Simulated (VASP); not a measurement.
# SiTe2 (I4/mmm) in VASP: further runs, part 2 of 2

VASP 6.6.1.

### 3 Single point, PBE

This run uses another cell than the first one, of 27.47 Å³/atom.

Input file INCAR:

```
SYSTEM = SiTe2
ALGO     = Normal         ! electronic algorithm
EDIFF    = 1E-6           ! SCF threshold, eV
ENCUT    = 520            ! plane-wave cutoff, eV
GGA      = PE             ! functional
ISIF     = 2              ! what is computed and relaxed
ISMEAR   = 0              ! smearing method
LASPH    = .TRUE.         ! aspherical terms in the spheres
LCHARG   = .TRUE.         ! write CHGCAR
LELF     = .TRUE.         ! ELF
LREAL    = .FALSE.        ! projectors in reciprocal space
LVHAR    = .TRUE.       
LWAVE    = .FALSE.        ! write WAVECAR
NBANDS   = 15             ! bands
NELM     = 100            ! most SCF steps
PREC     = Accurate       ! precision mode
SIGMA    = 0.1            ! smearing width, eV
```

Input file KPOINTS:

```
k-points
0
G
  6 6 6
  0 0 0
```

Input file POSCAR:

```
SiTe2
1.0
   -1.9411333894      1.9411333894      5.4678644088
    1.9411333894     -1.9411333894      5.4678644088
    1.9411333894      1.9411333894     -5.4678644088
Si Te
1 2
Direct
    0.0000000000      0.0000000000      0.0000000000
    0.6308536537      0.6308536537      0.0000000000
    0.3691463463      0.3691463463      0.0000000000
```

Potentials or basis: VASP PAW PBE potentials, release 64 (Si, Te).

Started as:

```console
$ cat potpaw_PBE.64/Si/POTCAR potpaw_PBE.64/Te/POTCAR > POTCAR
$ mpirun -np 1 vasp_std > vasp.out
```

OUTCAR:

```text
SYSTEM = SiTe2
   EDIFF = 1E-6
   ENCUT = 520
   GGA = PE
   ISIF = 2
   ISMEAR = 0
   LASPH = .TRUE.
   LREAL = .FALSE.
   NELM = 100
   PREC = Accurate

 ion  position               nearest neighbor table
   1  0.000  0.000  0.000-   2 3.10   2 3.10   2 3.10   3 3.10   2 3.10   3 3.10   3 3.10   3 3.10

   2  0.631  0.631  0.000-   3 2.86   1 3.10   1 3.10   1 3.10   1 3.10
   3  0.369  0.369  0.000-   2 2.86   1 3.10   1 3.10   1 3.10   1 3.10

  LATTYP: Found a body centered tetragonal cell.
 ALAT       =     3.8822667788
 C/A-ratio  =     2.8168411499

  Lattice vectors:

 A1 = (  -1.9411333894,   1.9411333894,   5.4678644088)
 A2 = (   1.9411333894,  -1.9411333894,   5.4678644088)
 A3 = (   1.9411333894,   1.9411333894,  -5.4678644088)

Analysis of symmetry for initial positions (statically):
=====================================================================
 Subroutine PRICEL returns:
 Original cell was already a primitive cell.

 Routine SETGRP: Setting up the symmetry group for a
 body centered tetragonal supercell.

 Subroutine GETGRP returns: Found 16 space group operations
 (whereof 16 operations were pure point group operations)
 out of a pool of 16 trial point group operations.

The static configuration has the point symmetry D_4h.

Analysis of symmetry for dynamics (positions and initial velocities):
=====================================================================
 Subroutine PRICEL returns:
 Original cell was already a primitive cell.

 Routine SETGRP: Setting up the symmetry group for a
 body centered tetragonal supercell.

 Subroutine GETGRP returns: Found 16 space group operations
 (whereof 16 operations were pure point group operations)
 out of a pool of 16 trial point group operations.

The dynamic configuration has the point symmetry D_4h.

 Subroutine INISYM returns: Found 16 space group operations
 (whereof 16 operations are pure point group operations),
 and found     1 'primitive' translations

----------------------------------------------------------------------------------------

[... 121 lines left out ...]
   AEXX    =    0.0000 exact exchange contribution
   IVDW    =     0    specifies the selected vdW correction
   LEPSILON=     F    determine dielectric tensor
   LRPA    =     F    only Hartree local field effects (RPA)
 non-spin polarized calculation
 Gauss-broadening in eV      SIGMA  =   0.10
  energy-cutoff  :      520.00
  volume of cell :       82.41
 maximum number of plane-waves:      2234
 NGX is ok and might be reduce to    48
   NGX = 23   NGY = 23   NGZ = 23

 number of electron      16.0000000 magnetization

 Free energy of the ion-electron system (eV)
  ---------------------------------------------------
  ext. energy  EPLUGINS =         0.00000000
  ---------------------------------------------------
  free energy    TOTEN  =       -10.33405304 eV

  energy without entropy =      -10.32315165  energy(sigma->0) =      -10.32860234

 E-fermi :   6.9276     XC(G=0):  -9.6322

 val. band max:        6.9125466360   @ k =   0.3333   0.0000  -0.0000
 cond. band min:       6.9642153268   @ k =  -0.3333  -0.3333   0.3333
 fundamental gap:      0.0516686908
 Fermi energy:         6.9275559256

 k-point     1 :       0.0000    0.0000    0.0000
  band No.  band energies     occupation
      1      -6.7989      2.00000
      2      -3.4676      2.00000
      3       0.1623      2.00000
      4       2.9085      2.00000
      5       4.3775      2.00000
      6       4.3775      2.00000
      7       5.9855      2.00000
      8       5.9855      2.00000
      9       6.1265      2.00000
     10       9.8342      0.00000
     11      11.0891      0.00000
     12      11.1046      0.00000
     13      11.1046      0.00000
     14      11.8701      0.00000
[... 401 lines left out ...]
      2      -4.0121      2.00000
      3       0.2535      2.00000
      4       2.5601      2.00000
      5       4.3087      2.00000
      6       4.5871      2.00000
      7       5.4074      2.00000
      8       6.7876      1.95227
      9       7.4309      0.00000
     10       9.1537      0.00000
     11       9.9677      0.00000
     12      10.2475      0.00000
     13      10.8317      0.00000
     14      13.1825      0.00000
     15      13.5362      0.00000

 [... further k-points ...]
[... 5 lines left out ...]
  --------------------------------------------------------------------------------------
  -------------------------------------------------------------------------------------
  Total       -0.0428006     -0.0428006      0.1217510      0.0000000      0.0000000      0.0000000
  in kB       -0.8320936     -0.8320936      2.3669808      0.0000000      0.0000000      0.0000000
  external PRESSURE =       0.2342645 kB  Pullay stress =       0.0000000 kB

 VOLUME and BASIS-vectors are now :
 -----------------------------------------------------------------------------
  energy-cutoff  :      520.00
  volume of cell :       82.41
      direct lattice vectors                 reciprocal lattice vectors
    -1.941133389  1.941133389  5.467864409     0.000000000  0.257581474  0.091443379
     1.941133389 -1.941133389  5.467864409     0.257581474  0.000000000  0.091443379
     1.941133389  1.941133389 -5.467864409     0.257581474  0.257581474  0.000000000

 POSITION                                       TOTAL-FORCE (eV/Angst)
 -----------------------------------------------------------------------------------
      0.00000      0.00000      0.00000        -0.000000     -0.000000      0.000000
      0.00000      0.00000      6.89884        -0.000000     -0.000000      0.032481
      0.00000      0.00000      4.03688         0.000000      0.000000     -0.032481
 -----------------------------------------------------------------------------------
    total drift:                                0.000000      0.000000     -0.000000

  FREE ENERGIE OF THE ION-ELECTRON SYSTEM (eV)
  ---------------------------------------------------
  free  energy   TOTEN  =       -10.3340530386 eV

  energy  without entropy=      -10.3231516472  energy(sigma->0) =      -10.32860234
```

OSZICAR:

```text
N       E                     dE             d eps       ncg     rms          rms(c)
DAV:   1     0.491012570718E+02    0.49101E+02   -0.56574E+03   900   0.843E+02
DAV:   2    -0.721621900748E+01   -0.56317E+02   -0.52194E+02  1188   0.124E+02
DAV:   3    -0.103199479095E+02   -0.31037E+01   -0.30647E+01  1138   0.300E+01
DAV:   4    -0.103657776135E+02   -0.45830E-01   -0.45818E-01  1199   0.440E+00
DAV:   5    -0.103668263409E+02   -0.10487E-02   -0.10487E-02  1187   0.635E-01    0.890E+00
DAV:   6    -0.103402871567E+02    0.26539E-01   -0.21777E-02  1117   0.867E-01    0.525E+00
DAV:   7    -0.103339959835E+02    0.62912E-02   -0.31182E-02  1103   0.970E-01    0.406E-01
DAV:   8    -0.103341086632E+02   -0.11268E-03   -0.33424E-03  1131   0.317E-01    0.259E-01
DAV:   9    -0.103340776598E+02    0.31003E-04   -0.21602E-04  1197   0.900E-02    0.104E-01
DAV:  10    -0.103340537591E+02    0.23901E-04   -0.35923E-05  1222   0.316E-02    0.166E-02
DAV:  11    -0.103340530386E+02    0.72052E-06   -0.32326E-06  1138   0.105E-02
   1 F= -.10334053E+02 E0= -.10328602E+02  d E =-.109014E-01
```

It took 39 s on 1 thread of Intel Xeon Platinum 8488C (Sapphire Rapids), shared host; peak memory 0.32 GiB.

Results:

```
Free energy            : -10.3341 eV
Pressure               : 0.0 GPa
Largest force          : 0.032 eV/Å
Band gap on the k mesh : zero (bands 8 and 9 overlap by 1.44 eV)
```

Forces on the atoms (eV/Å):
```
Si   0.000  0.000  0.000
Te   0.000  0.000  0.032
Te   0.000  0.000 -0.032
```

Caveat: spin-orbit coupling is left out, which moves the levels of the heavy elements.

### 4 Relaxation of cell and atoms, PBE

This run uses another cell than the first one, of 26.61 Å³/atom.

Input file INCAR:

```
  PREC = Accurate
  ENCUT = 600
  EDIFF = 1E-6
  ISMEAR = 0
  SIGMA = 0.1
  LREAL = F
  LASPH = T
  NELM = 100
  ALGO = Normal
  ISIF = 3
  LWAVE = F
  LCHARG = F
  GGA = PE
  IBRION = 2
  NSW = 90
  EDIFFG = -0.04
```

Input file KPOINTS:

```
Automatic mesh
0
Gamma
  6 6 6
```

Input file POSCAR:

```
SiTe2
1.0
   -2.0196883700      2.0196883700      4.8920512300
    2.0196883700     -2.0196883700      4.8920512300
    2.0196883700      2.0196883700     -4.8920512300
Si Te
1 2
Direct
    0.0000000000      0.0000000000      0.0000000000
    0.6645867800      0.6645867800      0.0000000000
    0.3354132200      0.3354132200      0.0000000000
```

Started as:

```console
$ cat potpaw_PBE.64/Si/POTCAR potpaw_PBE.64/Te/POTCAR > POTCAR
$ mpirun -np 1 vasp_std > vasp.out
```

Run time: 11 min. Hardware: 1 thread of Intel Xeon Platinum 8488C (Sapphire Rapids), shared host; peak memory 0.39 GiB.

Results (log left out):

| Property | Result |
| --- | --- |
| Free energy | -10.4182 eV |
| Relaxed volume | 25.03 Å³/atom |
| Relaxed cell | a = 6.134 Å, b = 6.134 Å, c = 6.134 Å, α = 145.12°, β = 145.12°, γ = 50.15° |
| Space group after relaxing (to 0.1 Å) | I4/mmm (No. 139) |
| Energy gained by relaxing | 137.1 meV/atom |
| Ionic steps | 33 |
| Pressure after relaxing | 0.0 GPa |
| Largest force after relaxing | 0.005 eV/Å |
| Band gap on the k mesh | zero (bands 8 and 9 overlap by 2.38 eV) |

Forces in eV/Å, atoms in the order of the input:
```
Si   0.000  0.000  0.000
Te   0.000  0.000  0.005
Te   0.000  0.000 -0.005
```

Stress tensor (GPa, compression positive):
```
-0.12  0.00  0.00
 0.00 -0.12  0.00
 0.00  0.00  0.21
```

Step by step:
```tsv
step	energy change (eV)	largest force (eV/Å)	pressure (GPa)	volume (Å³)
1	0.0000	0.5136	-2.25	79.82
2	-0.0582	0.6464	0.21	75.57
3	-0.0632	0.6638	1.39	73.95
4	-0.1138	0.6487	2.16	73.33
5	-0.1404	0.3822	6.09	71.47
6	-0.1618	0.3644	3.78	72.43
7	-0.2120	0.2477	2.71	74.11
8	-0.2633	0.1199	0.94	77.88
9	-0.2645	0.1881	0.71	78.56
10	-0.2733	0.0396	-0.01	79.35
11	-0.2743	0.1484	-0.38	79.78
12	-0.2773	0.1493	-0.23	79.57
13	-0.2875	0.1233	0.29	78.92
14	-0.3006	0.0510	1.45	77.57
15	-0.3017	0.0499	1.44	77.59
16	-0.3043	0.0356	1.41	77.65
17	-0.3082	0.0708	1.30	77.75
18	-0.3267	0.2638	1.16	77.92
19	-0.3619	0.4696	1.14	78.08
20	-0.2453	0.6716	3.22	77.77
21	-0.3579	0.5346	1.41	78.09
22	-0.3658	0.3971	0.77	78.98
23	-0.3658	0.3983	0.77	78.97
24	-0.3714	0.3502	0.47	79.20
25	-0.3801	0.2102	-0.37	79.90
26	-0.3807	0.1693	-0.59	80.11
27	-0.3847	0.1611	-0.53	79.68
28	-0.3953	0.1467	-0.37	78.39
29	-0.4067	0.0567	0.27	75.86
30	-0.4094	0.0158	-0.05	75.88
31	-0.4104	0.0438	-0.47	75.91
32	-0.4105	0.0251	-0.36	75.90
33	-0.4114	0.0053	-0.01	75.09
```

Final structure:
```cif
data_structure
_symmetry_space_group_name_H-M 'P 1'
_symmetry_Int_Tables_number 1
_cell_length_a 6.1338
_cell_length_b 6.1338
_cell_length_c 6.1338
_cell_angle_alpha 145.123
_cell_angle_beta 145.123
_cell_angle_gamma 50.151
_cell_volume 75.09
loop_
_atom_site_label
_atom_site_type_symbol
_atom_site_fract_x
_atom_site_fract_y
_atom_site_fract_z
_atom_site_occupancy
Si1 Si 0.00000 0.00000 0.00000 1
Te1 Te 0.64272 0.64272 0.00000 1
Te2 Te 0.35728 0.35728 0.00000 1
```

Levels at points of the mesh, in eV from the Fermi level:
```tsv
k point	band 4	band 5	band 6	band 7	band 8	band 9	band 10	band 11	band 12
(0.00, 0.00, 0.00)	-2.41	-1.57	-1.57	-0.82	-0.82	-0.72	3.43	4.52	5.07
(0.50, 0.00, 0.00)	-5.65	-3.00	-1.85	-0.30	0.79	1.31	1.60	2.12	3.78
(0.50, 0.50, 0.00)	-5.82	-4.97	-4.23	-2.99	-2.10	-1.19	0.51	1.48	3.73
(0.50, 0.50, 0.50)	-2.35	-2.35	-2.08	-0.21	0.95	0.95	2.05	2.88	3.52
```

Caveat: spin-orbit coupling is left out, which moves the levels of the heavy elements.

### 5 The runs side by side

```tsv
task	cell	k mesh	cutoff (eV)	gap on the mesh (eV)	pressure (GPa)	largest force (eV/Å)
single point	a = 6.190 Å, angles 145.8, 145.8, 49.1°, 3 atoms, atomic positions A	18 × 18 × 18	520	none	0.0	-
single point	a = 6.118 Å, angles 143.0, 143.0, 53.3°, 3 atoms, atomic positions B	6 × 6 × 6	520	none	0.0	0.03
relaxation of cell and atoms	relaxed from a = 5.665 Å, angles 138.2, 138.2, 60.6°, 3 atoms, atomic positions C	6 × 6 × 6	600	none	0.0	0.01
```

Alike in all rows: level PBE; potentials or basis VASP PAW PBE potentials, release 64 (Si, Te); no spin polarisation; smearing gaussian 0.1 eV.

Caveats: spin-orbit coupling is left out, which moves the levels of the heavy elements.

Absolute energies hang on the potentials; compare differences alone.
